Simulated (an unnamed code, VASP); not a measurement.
# SnS2 (Berndtite-2T) in two plane-wave programs, part 2 of 2

Wanted: the spread between two codes on one cell, functional and k mesh. The cell is taken from a series of runs on this material, whose earlier steps may have relaxed, scaled, displaced or heated it; both programs get it as it stands.

VASP 6.6.1 and the unnamed code.

So far: Set-up; VASP: relaxation of cell and atoms, PBE with D3(BJ); the unnamed code: relaxation of cell and atoms, PBE with D3(BJ); Side by side.

### Step 5. VASP: zone-centre phonons, PBE with D3(BJ)

Level of this step: PBE with D3(BJ); plane waves and PAW (Sn_d, S) (VASP).

Second derivatives magnify differences that forces hide, and they need a tight electronic threshold.

The input, INCAR:

```
SYSTEM = SnS2
PREC = Accurate
ENCUT = 500
EDIFF = 1E-08
NELM = 120
ISMEAR = 0
SIGMA = 0.01
LREAL = .FALSE.
ALGO = Normal
GGA = PE
IVDW = 12
NBANDS = 19
LORBIT = 11
LWAVE = .FALSE.
LCHARG = .FALSE.
ISIF = 2
IBRION = 6
NFREE = 2
POTIM = 0.015
NSW = 1
LASPH = .TRUE.
GGA_COMPAT = .FALSE.
EFERMI = MIDGAP
KPAR = 2
```

The input, POSCAR:

```
SnS2
1.0
    3.6692937706      0.0000000000      0.0000000000
   -1.8346468853      3.1777016193      0.0000000000
    0.0000000000      0.0000000000      5.8058582952
Sn S
1 2
Direct
    0.0000000000      0.0000000000      0.0000000000
    0.3333333333      0.6666666667      0.2546242454
    0.6666666667      0.3333333333      0.7453757546
```

The input, KPOINTS:

```
Automatic mesh
0
Gamma
9 9 4
0 0 0
```

Potentials, in the order of the species: Sn_d and S (PBE family, release 64).

Command:

```bash
$ mpirun -np 2 vasp_std
```

Numbers of over 12 decimals in the logs are rounded to 6 here.

Log:

```text
[... set-up lines as in an earlier step ...]
 entering main loop
       N       E                     dE             d eps       ncg     rms          rms(c)
DAV:   1     0.205310152322E+03    0.20531E+03   -0.12379E+04  1671   0.160E+03
DAV:   2     0.104466855270E+02   -0.19486E+03   -0.18783E+03  1778   0.394E+02
DAV:   3    -0.127811664464E+02   -0.23228E+02   -0.22573E+02  2015   0.120E+02
DAV:   4    -0.136311319410E+02   -0.84997E+00   -0.84783E+00  2027   0.237E+01
[...]
DAV:  14    -0.131537209947E+02   -0.17035E-08   -0.10168E-07  2060   0.235E-03    0.143E-03
DAV:  15    -0.131537209691E+02    0.25569E-07   -0.22048E-08  1578   0.130E-03    0.654E-04
DAV:  16    -0.131537209718E+02   -0.26680E-08   -0.60616E-09  1455   0.550E-04
   1 F= -.14138301E+02 E0= -.14138301E+02  d E =0.000000E+00
[... from here on, the cycles between the ionic steps are left out ...]
   2 F= -.14137616E+02 E0= -.14137616E+02  d E =0.000000E+00
   3 F= -.14137616E+02 E0= -.14137616E+02  d E =0.000000E+00
   4 F= -.14136408E+02 E0= -.14136408E+02  d E =0.000000E+00
   5 F= -.14136408E+02 E0= -.14136408E+02  d E =0.000000E+00
   6 F= -.14137850E+02 E0= -.14137850E+02  d E =0.000000E+00
   7 F= -.14137850E+02 E0= -.14137850E+02  d E =0.000000E+00
   8 F= -.14137108E+02 E0= -.14137108E+02  d E =0.000000E+00
   9 F= -.14137297E+02 E0= -.14137297E+02  d E =0.000000E+00
 Finite differences progress:
  Degree of freedom:   4/  4
  Displacement:        2/  2
  Total:               8/  8
```

From OUTCAR (step 5):

```text
 Edisp (eV)   -0.98477

 Edisp (eV)   -0.98439

  Total       0.03827     0.03827     0.17605     0.00000    -0.00000    -0.00000
  in kB       0.90564     0.90564     4.16659     0.00000    -0.00000    -0.00000
  external pressure =        1.99 kB  Pullay stress =        0.00 kB

 POSITION                                       TOTAL-FORCE (eV/Angst)
 -----------------------------------------------------------------------------------
      0.00000      0.00000      0.00000         0.000000     -0.000000     -0.128893
     -0.00000      2.11847      1.46331        -0.000000      0.000000      0.141917
      1.83465      1.05923      4.32755         0.000000     -0.000000     -0.013025
 -----------------------------------------------------------------------------------
    total drift:                                0.000000     -0.000000     -0.000043

  FREE ENERGIE OF THE ION-ELECTRON SYSTEM (eV)
  ---------------------------------------------------
  free  energy   TOTEN  =       -14.1372974432 eV

  energy  without entropy=      -14.1372974432  energy(sigma->0) =      -14.13729744

[... 1 part as in an earlier step ...]

[... 2 further parts left out ...]
[key lines of the parts left out:]
E-fermi :   5.4917
```

Levels, forces or a CONTCAR printed for this step are those of its last displaced cell, not of the structure at rest.

### Step 6. The unnamed code: zone-centre phonons, PBE with D3(BJ)

The same cell, functional and mesh now go to the unnamed code, which takes its cutoff from its data sets.

The cell is taken from a series of runs on this material, whose earlier steps may have relaxed, scaled, displaced or heated it; both programs get it as it stands.

The input, input.yaml:

```yaml
crystal:
  lattice:
    - [3.6692937706, 0.0, 0.0]
    - [-1.8346468853, 3.1777016193, 0.0]
    - [0.0, 0.0, 5.8058582952]
  atoms:
    - { symbol: Sn, position: [0.0, 0.0, 0.0] }
    - { symbol: S, position: [0.3333333333, 0.6666666667, 0.2546242454] }
    - { symbol: S, position: [0.6666666667, 0.3333333333, 0.7453757546] }
kpoints:
  mp_grid: { grid: [9, 9, 4] }
hamiltonian:
  xc: pbe
  dispersion: d3bj
scf:
  occupations: { method: fixed }
output:
  eigenvalues: true
phonons:
  method: dfpt
```

Command:

```bash
$ dft run input.yaml --threads 8 --pin off --max-ram 14336MiB --backend cpu --events-out ev --progress --plain --runs-dir out
```

Log:

```text
[...]
Crystal: 3 atoms, lattice volume = 67.696 Å³
Basis set: ecut = 420 eV, 1315 PW (Γ), exchange–correlation on 50×50×80 points (8 copies of the dense FFT grid, shifted against one another)
Bands: 17, of which v1, the nominal top of the filled ones, is band 13 counted from 1 (12 counted from 0)
Symmetry: 12 space group operations
k-points: 95 of 324 (irreducible under 2 space group operations, time reversal used)
[...]
ASR residual per site (eV/Å²): 4.82e-5 1.05e-4 1.05e-4
  Γ frequencies (cm⁻¹): 0.00 0.00 0.00 201.21 201.21 207.20 207.20 306.90 333.37
  non-analytic LO–TO correction: not included (Born effective charges unavailable; polar crystals: no LO–TO splitting at Γ)
[key lines of the parts left out:]
SCF converged after 9 iterations
Free energy (F): -7830.399696 eV
Fermi energy:    6.681442 eV
```

Run time: 4.9 s. Hardware: 8 threads of Intel Xeon Platinum 8488C (Sapphire Rapids), shared host; peak memory 0.73 GiB.

### Step 7. Side by side

What differs besides the data sets and the points named for the pairs above, as far as they apply: the unnamed code takes the dispersion share of the force constants at frozen C6 weights, VASP differentiates the full forces; VASP uses finite displacements, the unnamed code perturbation theory. Total energies have different zeros and are not compared.

The two programs side by side:

```tsv
quantity	unnamed code	VASP	difference
optical mode 1 to 2 (cm⁻¹)	201.2	200.0	+0.59 %
optical mode 3 to 4 (cm⁻¹)	207.2	206.1	+0.55 %
optical mode 5 (cm⁻¹)	306.9	307.0	-0.04 %
optical mode 6 (cm⁻¹)	333.4	333.5	-0.04 %
```

Modes are paired by rising frequency, not by their patterns, so a pair may set unlike modes beside each other; they are those without the splitting of longitudinal modes.

### Step 8. Summary of results

| Item | Value |
| --- | --- |
| difference in volume (relaxation of cell and atoms, PBE with D3(BJ)) | 0.19 % |
| r.m.s. difference of the optical zone-centre modes, each program's sorted by frequency (zone-centre phonons, PBE with D3(BJ)) | 0.94 cm⁻¹ |
| difference in optical mode 1 to 2 (zone-centre phonons, PBE with D3(BJ)) | +0.6 % |

The difference in volume is 0.19 % (relaxation of cell and atoms, PBE with D3(BJ)), within the 1.2 % picked in this series as the mark of a large difference, as far as the stopping tolerances let one tell. Among the rows given in per cent, the largest difference of the zone-centre phonons, PBE with D3(BJ) pair is in optical mode 1 to 2, +0.6 %. Such differences can come from data sets, numerical settings and the points named under the comparisons, not from the functional's error against experiment.

[Lines on the potential files, build, host, timing and source positions are cut from VASP's logs without a mark.]

[Logs are printed without paths, hosts, clocks, repeated set-up lines and the standing remarks that a program may print on its own settings, such as how far it seeks lower states.]

[Hosts, paths, dates, database ids (printed as entryN), source tags and the programs' standing remarks are cut or masked in the printed files.]

[VASP runs that did not converge can be left out without a line of their own.]
